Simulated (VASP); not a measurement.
**YIr2: single point with PBEsol**

Crystal: YIr2.

```xyz
6
Lattice="0.0000 3.7470 3.7470 3.7470 0.0000 3.7470 3.7470 3.7470 0.0000" Properties=species:S:1:pos:R:3 pbc="T T T"
Y     3.7470    3.7470    3.7470
Y     5.6204    5.6204    5.6204
Ir    0.9367    0.9367    0.9367
Ir    0.9367    2.8102    2.8102
Ir    2.8102    0.9367    2.8102
Ir    2.8102    2.8102    0.9367
```

```yaml
Program: VASP 6.6.1
Task: single point
Functional: PBEsol
Potentials_or_basis: VASP PAW PBE potentials, release 64 (Y_sv, Ir)
Cutoff: 500 eV
k_mesh: 6 × 6 × 6
Occupations: methfessel-paxton, width 0.1 eV
Spin: no spin polarisation
```

* Pressure: 0.1 GPa
* Band gap on the k mesh: zero (bands 29 and 30 overlap by 0.59 eV)

Levels at points of the mesh, in eV from the Fermi level:
| k point | band 26 | band 27 | band 28 | band 29 | band 30 | band 31 | band 32 | band 33 |
| --- | --- | --- | --- | --- | --- | --- | --- | --- |
| (0.00, 0.00, 0.00) | -0.61 | -0.60 | -0.60 | 0.03 | 0.03 | 0.03 | 1.13 | 2.37 |
| (0.50, 0.00, 0.00) | -0.79 | -0.75 | -0.24 | -0.24 | 1.11 | 1.11 | 1.15 | 1.68 |
| (0.50, 0.50, 0.00) | -2.47 | -0.61 | -0.61 | -0.50 | -0.50 | 0.65 | 0.65 | 2.58 |

Run time: 110 s on 1 thread of AMD EPYC 7R32 (Zen 2), on a shared host, peak memory 0.24 GiB.

Caveat: the PAW data sets were made with another functional, which shifts forces and pressure a little; spin-orbit coupling is left out, which moves the levels of the heavy elements.
